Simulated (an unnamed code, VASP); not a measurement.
# Zn3P2O8 (C2/c) in two plane-wave programs, part 2 of 3

Aim: how closely do two programs agree when they are given the same cell, functional and k mesh? Of the first pair: The structure shown is the start of the unnamed-code relaxation below; VASP solves that cell, so the two are compared at the walk's first step.

VASP 6.6.1 and the unnamed code.

So far: Set-up; the unnamed code: relaxation, LDA.

## Step 3: VASP: single point, LDA, start cell, pair 1

Level of this step: LDA; plane waves and PAW (Zn, P, O) (VASP).

The same cell, functional (in two slightly different forms), mesh and smearing now go to VASP, with its own data sets.

Lines of VASP's logs that name or quote its potential files are left out.

File INCAR:

```
SYSTEM = Zn3P2O8
PREC = Accurate
ENCUT = 520
EDIFF = 1E-06
NELM = 120
ISMEAR = -1
SIGMA = 0.01
LREAL = .FALSE.
ALGO = Normal
GGA = PW92
NBANDS = 112
LORBIT = 11
LWAVE = .FALSE.
LCHARG = .FALSE.
ISIF = 2
LASPH = .TRUE.
GGA_COMPAT = .FALSE.
EFERMI = MIDGAP
KPAR = 4
```

File POSCAR:

```
Zn3P2O8
1.0
    4.0950260000     -2.8205220000      0.0000000000
    4.0950260000      2.8205220000      0.0000000000
   -3.8570170000      0.0000000000     14.4602640000
Zn P O
6 4 16
Direct
    0.1763119380      0.2874454712      0.9316835778
    0.2535179658      0.7464818836      0.7500000346
    0.2874456218      0.1763117874      0.4316835778
    0.7125543782      0.8236879114      0.5683164912
    0.7464820342      0.2535178152      0.2500000345
    0.8236880620      0.7125542276      0.0683164912
    0.0888936001      0.2298928814      0.6287032000
    0.9111064000      0.7701068174      0.3712968691
    0.7701069680      0.9111062494      0.8712968691
    0.2298930320      0.0888934494      0.1287032000
    0.9632683048      0.0225022250      0.1461187361
    0.3698501559      0.2122508091      0.2207232524
    0.4259585814      0.8125425453      0.0790353828
    0.0225023756      0.9632681542      0.6461187361
    0.0367316952      0.9774974738      0.8538813330
    0.2122509597      0.3698500053      0.7207232524
    0.9774976244      0.0367315446      0.3538813330
    0.5740414186      0.1874571534      0.9209646864
    0.7877490403      0.6301496935      0.2792768168
    0.3216134329      0.1104438605      0.5624164606
    0.1874573040      0.5740412680      0.4209646863
    0.6783865671      0.8895558383      0.4375836084
    0.1104440111      0.3216132823      0.0624164606
    0.8125426959      0.4259584307      0.5790353828
    0.8895559889      0.6783864165      0.9375836084
    0.6301498441      0.7877488897      0.7792768167
```

File KPOINTS:

```
Automatic mesh
0
Gamma
6 6 2
0 0 0
```

The projector-augmented-wave data sets are Zn, P and O (LDA family, release 64).

Started as:

```bash
mpirun -np 4 vasp_std
```

Numbers of over 12 decimals in the logs are rounded to 6 here.

Output:

```text
[banner, memory and clock lines left out]
running    4 mpi-ranks, on    1 nodes
 distrk:  each k-point on    1 cores,    4 groups
 distr:  one band on    1 cores,    1 groups

 POSCAR found type information on POSCAR ZnP O
 POSCAR found :  3 types and      26 ions
|                                                                             |
|               ----> ADVICE to this user running VASP <----                  |
|                                                                             |
|     You have a (more or less) 'large supercell' and for larger cells it     |
|     might be more efficient to use real-space projection operators.         |
|     Therefore, try LREAL= Auto in the INCAR file.                           |
|     Mind: For very accurate calculation, you might also keep the            |
|     reciprocal projection scheme (i.e. LREAL=.FALSE.).                      |
|                                                                             |

|                                                                             |
|               ----> ADVICE to this user running VASP <----                  |
|                                                                             |
|     You enforced a specific xc type in the INCAR file but a different       |
|     [... a line on the potential file left out ...]
|     I HOPE YOU KNOW WHAT YOU ARE DOING!                                     |
|                                                                             |

 LDA part: xc-table for (Slater(with rela. corr.)+PW92), standard interpolation
 POSCAR, INCAR and KPOINTS ok, starting setup
 FFT: planning ... GRIDC
 FFT: planning ... GRID_SOFT
 FFT: planning ... GRID
 WAVECAR not read
 entering main loop
       N       E                     dE             d eps       ncg     rms          rms(c)
DAV:   1     0.258736790196E+04    0.25874E+04   -0.86149E+04  5824   0.201E+03
DAV:   2     0.306861244617E+03   -0.22805E+04   -0.21744E+04  6240   0.564E+02
DAV:   3    -0.168794256668E+03   -0.47566E+03   -0.46403E+03  6352   0.244E+02
DAV:   4    -0.202360791120E+03   -0.33567E+02   -0.33315E+02  6816   0.729E+01
DAV:   5    -0.203097391174E+03   -0.73660E+00   -0.73410E+00  7032   0.108E+01    0.508E+01
DAV:   6    -0.177585573156E+03    0.25512E+02   -0.84096E+01  8864   0.728E+01    0.288E+01
DAV:   7    -0.179032247844E+03   -0.14467E+01   -0.28369E+01  6632   0.174E+01    0.111E+01
DAV:   8    -0.178682953475E+03    0.34929E+00   -0.40233E+00  7888   0.196E+01    0.364E+00
DAV:   9    -0.178590575260E+03    0.92378E-01   -0.84413E-01  8728   0.164E+01    0.153E+00
DAV:  10    -0.178602442252E+03   -0.11867E-01   -0.20480E-01  6664   0.154E+00    0.729E-01
DAV:  11    -0.178597038622E+03    0.54036E-02   -0.41783E-02  8152   0.354E+00    0.226E-01
DAV:  12    -0.178598488712E+03   -0.14501E-02   -0.13456E-02  8640   0.516E-01    0.133E-01
DAV:  13    -0.178598142987E+03    0.34572E-03   -0.17513E-03  8736   0.528E-01    0.603E-02
DAV:  14    -0.178598112690E+03    0.30297E-04   -0.71385E-04  9008   0.290E-01    0.289E-02
DAV:  15    -0.178598124192E+03   -0.11502E-04   -0.23283E-04  8688   0.100E-01    0.206E-02
DAV:  16    -0.178598121877E+03    0.23144E-05   -0.36636E-05  7640   0.556E-02    0.896E-03
DAV:  17    -0.178598121499E+03    0.37796E-06   -0.58847E-06  5728   0.145E-02
   1 F= -.17859812E+03 E0= -.17859812E+03  d E =0.000000E+00
```

OUTCAR, selected parts (step 3):

```text
ion  position               nearest neighbor table
   1  0.176  0.287  0.932-  18 1.89  25 1.96  15 1.97  23 2.01   6 2.96
   2  0.254  0.746  0.750-  16 1.90  26 1.90  15 1.99  14 1.99
   3  0.287  0.176  0.432-  21 1.89  22 1.96  17 1.97  20 2.01   4 2.96
   4  0.713  0.824  0.568-  24 1.89  20 1.96  14 1.97  22 2.01   3 2.96
   5  0.746  0.254  0.250-  19 1.90  12 1.90  11 1.99  17 1.99
   6  0.824  0.713  0.068-  13 1.89  23 1.96  11 1.97  25 2.01   1 2.96
   7  0.089  0.230  0.629-  16 1.52  24 1.52  20 1.56  14 1.56
   8  0.911  0.770  0.371-  19 1.52  21 1.52  22 1.56  17 1.56
   9  0.770  0.911  0.871-  26 1.52  18 1.52  25 1.56  15 1.56
  10  0.230  0.089  0.129-  12 1.52  13 1.52  23 1.56  11 1.56
  11  0.963  0.023  0.146-  10 1.56   6 1.97   5 1.99
  12  0.370  0.212  0.221-  10 1.52   5 1.90
  13  0.426  0.813  0.079-  10 1.52   6 1.89
  14  0.023  0.963  0.646-   7 1.56   4 1.97   2 1.99
  15  0.037  0.977  0.854-   9 1.56   1 1.97   2 1.99
  16  0.212  0.370  0.721-   7 1.52   2 1.90
  17  0.977  0.037  0.354-   8 1.56   3 1.97   5 1.99
  18  0.574  0.187  0.921-   9 1.52   1 1.89
  19  0.788  0.630  0.279-   8 1.52   5 1.90
  20  0.322  0.110  0.562-   7 1.56   4 1.96   3 2.01
  21  0.187  0.574  0.421-   8 1.52   3 1.89
  22  0.678  0.890  0.438-   8 1.56   3 1.96   4 2.01
  23  0.110  0.322  0.062-  10 1.56   6 1.96   1 2.01
  24  0.813  0.426  0.579-   7 1.52   4 1.89
  25  0.890  0.678  0.938-   9 1.56   1 1.96   6 2.01
  26  0.630  0.788  0.779-   9 1.52   2 1.90

  LATTYP: Found a base centered monoclinic cell.
 ALAT       =     8.1900520000
 B/A-ratio  =     0.6887677880
 C/A-ratio  =     1.8273170383
 COS(beta)  =    -0.2577217016

 Subroutine GETGRP returns: Found  4 space group operations
 (whereof  2 operations were pure point group operations)

The static configuration has the point symmetry S_2 .
 The point group associated with its full space group is C_2h.

 Found     26 irreducible k-points:

   k-points           NKPTS =     26   k-points in BZ     NKDIM =     26   number of bands    NBANDS=    112

   dimension x,y,z NGX =    40 NGY =   40 NGZ =  112
   dimension x,y,z NGXF=    80 NGYF=   80 NGZF=  224

   ENCUT  =  520.0 eV  38.22 Ry    6.18 a.u.   9.25  9.25 27.83*2*pi/ulx,y,z

   NELECT =     188.0000    total number of electrons

 k-points in reciprocal lattice and weights: Automatic mesh
   0.00000000  0.00000000  0.00000000       0.014
   0.16666667  0.00000000 -0.00000000       0.056
   0.33333333  0.00000000  0.00000000       0.056
   0.50000000  0.00000000 -0.00000000       0.028
   0.16666667  0.16666667  0.00000000       0.028
   0.33333333  0.16666667 -0.00000000       0.056
   0.50000000  0.16666667  0.00000000       0.056
  -0.33333333  0.16666667 -0.00000000       0.056
  -0.16666667  0.16666667  0.00000000       0.028
[...]
-0.33333333  0.33333333  0.50000000       0.028
   0.50000000  0.50000000  0.50000000       0.014

 average (electrostatic) potential at core
       1 -37.4741       2 -37.3093       3 -37.4741       4 -37.4741       5 -37.3093
       6 -37.4741       7 -89.5100       8 -89.5100       9 -89.5100      10 -89.5100
      11 -75.0846      12 -74.3382      13 -74.4430      14 -75.0846      15 -75.0846
      16 -74.3382      17 -75.0846      18 -74.4430      19 -74.3382      20 -74.9647
      21 -74.4430      22 -74.9647      23 -74.9647      24 -74.4430      25 -74.9647
      26 -74.3382

 E-fermi :   2.0023

 k-point     1 :       0.0000    0.0000    0.0000
  band No.  band energies     occupation
    ...
     90      -0.3216      2.00000
     91      -0.2962      2.00000
     92      -0.0693      2.00000
     93       0.0806      2.00000
     94       0.2536      2.00000
     95       3.7509      0.00000
     96       4.8837      0.00000
     97       4.9520      0.00000
     98       6.2650      0.00000
     99       7.5301      0.00000
    ...

 k-point     2 :       0.1667    0.0000   -0.0000
  band No.  band energies     occupation
    ...
     90      -0.3438      2.00000
     91      -0.2305      2.00000
     92      -0.0943      2.00000
     93       0.0178      2.00000
     94       0.1938      2.00000
     95       4.1627      0.00000
     96       5.0366      0.00000
     97       5.3234      0.00000
     98       6.4461      0.00000
     99       7.3269      0.00000
    ...

 k-point     3 :       0.3333    0.0000    0.0000
  band No.  band energies     occupation
    ...
     90      -0.2430      2.00000
     91      -0.2015      2.00000
     92      -0.0439      2.00000
     93      -0.0155      2.00000
     94       0.1131      2.00000
     95       5.0840      0.00000
     96       5.5556      0.00000
     97       6.0674      0.00000
     98       6.6460      0.00000
     99       7.0777      0.00000
    ...

  Total       -7.3131011     -8.1188945     -6.0447694      0.0000000      0.0000000     -0.7193902
  in kB      -35.0767856    -38.9417179    -28.9933199      0.0000000      0.0000000     -3.4505056
  external PRESSURE =     -34.3372744 kB  Pullay stress =       0.0000000 kB

  energy-cutoff  :      520.00
  volume of cell :      334.04
      direct lattice vectors                 reciprocal lattice vectors
     4.095026000 -2.820522000  0.000000000     0.122099347 -0.177272150  0.032567819
     4.095026000  2.820522000  0.000000000     0.122099347  0.177272150  0.032567819
    -3.857017000  0.000000000 14.460264000     0.000000000  0.000000000  0.069155031

 POSITION                                       TOTAL-FORCE (eV/Angst)
 -----------------------------------------------------------------------------------
     -1.69442      0.31345     13.47239        -0.006585     -0.042710      0.057528
      1.20226      1.39042     10.84520         0.000000     -0.011163     -0.000000
      0.23409     -0.31346      6.24226        -0.006585      0.042710      0.057528
      4.09895      0.31345      8.21801         0.006585     -0.042710     -0.057528
      3.13077     -1.39042      3.61507         0.000000      0.011163     -0.000000
      6.02745     -0.31346      0.98787         0.006585      0.042710     -0.057528
     -1.11948      0.39769      9.09121         0.070569      0.085921      0.033500
      5.45251     -0.39769      5.36905        -0.070569     -0.085921     -0.033500
      3.52401      0.39769     12.59918        -0.070569      0.085921     -0.033500
      0.80903     -0.39769      1.86108         0.070569     -0.085921      0.033500
      3.47317     -2.65345      2.11292        -0.245577      0.077631      0.055049
      1.53239     -0.44451      3.19172         0.226490     -0.147278      0.092132
      4.76685      1.09037      1.14287         0.201614     -0.206924     -0.042984
      1.54467      2.65345      9.34305        -0.245577     -0.077631      0.055049
      0.85986      2.65345     12.34735         0.245577     -0.077631     -0.055049
     -0.39612      0.44451     10.42185         0.226490      0.147278      0.092132
      2.78837     -2.65345      5.11722         0.245577      0.077631     -0.055049
     -0.43382     -1.09037     13.31739        -0.201614      0.206924      0.042984
      4.72916     -0.44451      4.03842        -0.226490     -0.147278     -0.092132
     -0.39996     -0.59561      8.13269         0.143415     -0.285768     -0.264392
      1.49469      1.09037      6.08726        -0.201614     -0.206924      0.042984
      4.73300      0.59561      6.32757        -0.143415      0.285768      0.264392
      1.52854      0.59561      0.90256         0.143415      0.285768     -0.264392
      2.83834     -1.09037      8.37300         0.201614      0.206924     -0.042984
      2.80449     -0.59561     13.55771        -0.143415     -0.285768      0.264392
      2.80065      0.44451     11.26855        -0.226490      0.147278     -0.092132
 -----------------------------------------------------------------------------------
    total drift:                                0.010398      0.003372     -0.004920

  FREE ENERGIE OF THE ION-ELECTRON SYSTEM (eV)
  ---------------------------------------------------
  free  energy   TOTEN  =      -178.5981214993 eV

  energy  without entropy=     -178.5981214993  energy(sigma->0) =     -178.59812150

 total charge
# of ion       s       p       d       tot
------------------------------------------
    1        0.425   0.470   9.913  10.807
    2        0.430   0.490   9.917  10.838
    3        0.425   0.470   9.913  10.807
    4        0.425   0.470   9.913  10.807
    5        0.430   0.490   9.917  10.838
    6        0.425   0.470   9.913  10.807
    7        0.918   1.541   0.000   2.459
    8        0.918   1.541   0.000   2.459
    9        0.918   1.541   0.000   2.459
   10        0.918   1.541   0.000   2.459
   11        1.541   3.594   0.000   5.135
   12        1.550   3.587   0.000   5.137
   13        1.549   3.586   0.000   5.135
   14        1.541   3.594   0.000   5.135
   15        1.541   3.594   0.000   5.135
   16        1.550   3.587   0.000   5.137
   17        1.541   3.594   0.000   5.135
   18        1.549   3.586   0.000   5.135
   19        1.550   3.587   0.000   5.137
   20        1.541   3.599   0.000   5.140
   21        1.549   3.586   0.000   5.135
   22        1.541   3.599   0.000   5.140
   23        1.541   3.599   0.000   5.140
   24        1.549   3.586   0.000   5.135
   25        1.541   3.599   0.000   5.140
   26        1.550   3.587   0.000   5.137
--------------------------------------------------
tot         30.956  66.484  59.487 156.927

[... 3 further parts left out ...]
```

The run ends at a pressure of -3.43 GPa, with forces up to 0.41 eV/Å.

## Step 4: Differences

Known differences besides the potentials themselves: the cutoff is 420 eV in the unnamed code and 520 eV in VASP; VASP's log shows a relativistic correction to its local exchange, the unnamed code's none. Total energies have different zeros and are not compared.

Forces on 8 of the 26 atoms, those with the largest forces and the largest differences (eV/Å; atoms numbered as in POSCAR):

| atom | unnamed code x, y, z | VASP x, y, z |
| --- | --- | --- |
| O13 | 0.223, -0.359, -0.110 | 0.202, -0.207, -0.043 |
| O18 | -0.223, 0.359, 0.110 | -0.202, 0.207, 0.043 |
| O20 | 0.216, -0.390, -0.359 | 0.143, -0.286, -0.264 |
| O21 | -0.223, -0.359, 0.110 | -0.202, -0.207, 0.043 |
| O22 | -0.216, 0.390, 0.359 | -0.143, 0.286, 0.264 |
| O23 | 0.216, 0.390, -0.359 | 0.143, 0.286, -0.264 |
| O24 | 0.223, 0.359, -0.110 | 0.202, 0.207, -0.043 |
| O25 | -0.216, -0.390, 0.359 | -0.143, -0.286, 0.264 |

The forces differ by 70 meV/Å r.m.s., which is 47.6 % of the r.m.s. force of 0.148 eV/Å (both taken over all components).

## Step 5: unnamed code: relaxation, LDA

This run makes the geometry at which the two programs are then compared. The cell compared in this pair holds 314.04 Å³, against 334.04 Å³ for the pair before.

The structure compared here is the end of the unnamed-code relaxation.

This is the run of step 2 again, met here at its other cell.

(Continued in part 3 of 3.)

[Lines on the potential files, build, host, timing and source positions are cut from VASP's logs without a mark.]

[Logs are printed without paths, hosts, clocks, repeated set-up lines and the standing remarks that a program may print on its own settings, such as how far it seeks lower states.]

[Hosts, paths, dates, database ids (printed as entryN), source tags and the programs' standing remarks are cut or masked in the printed files.]

[VASP runs that did not converge can be left out without a line of their own.]
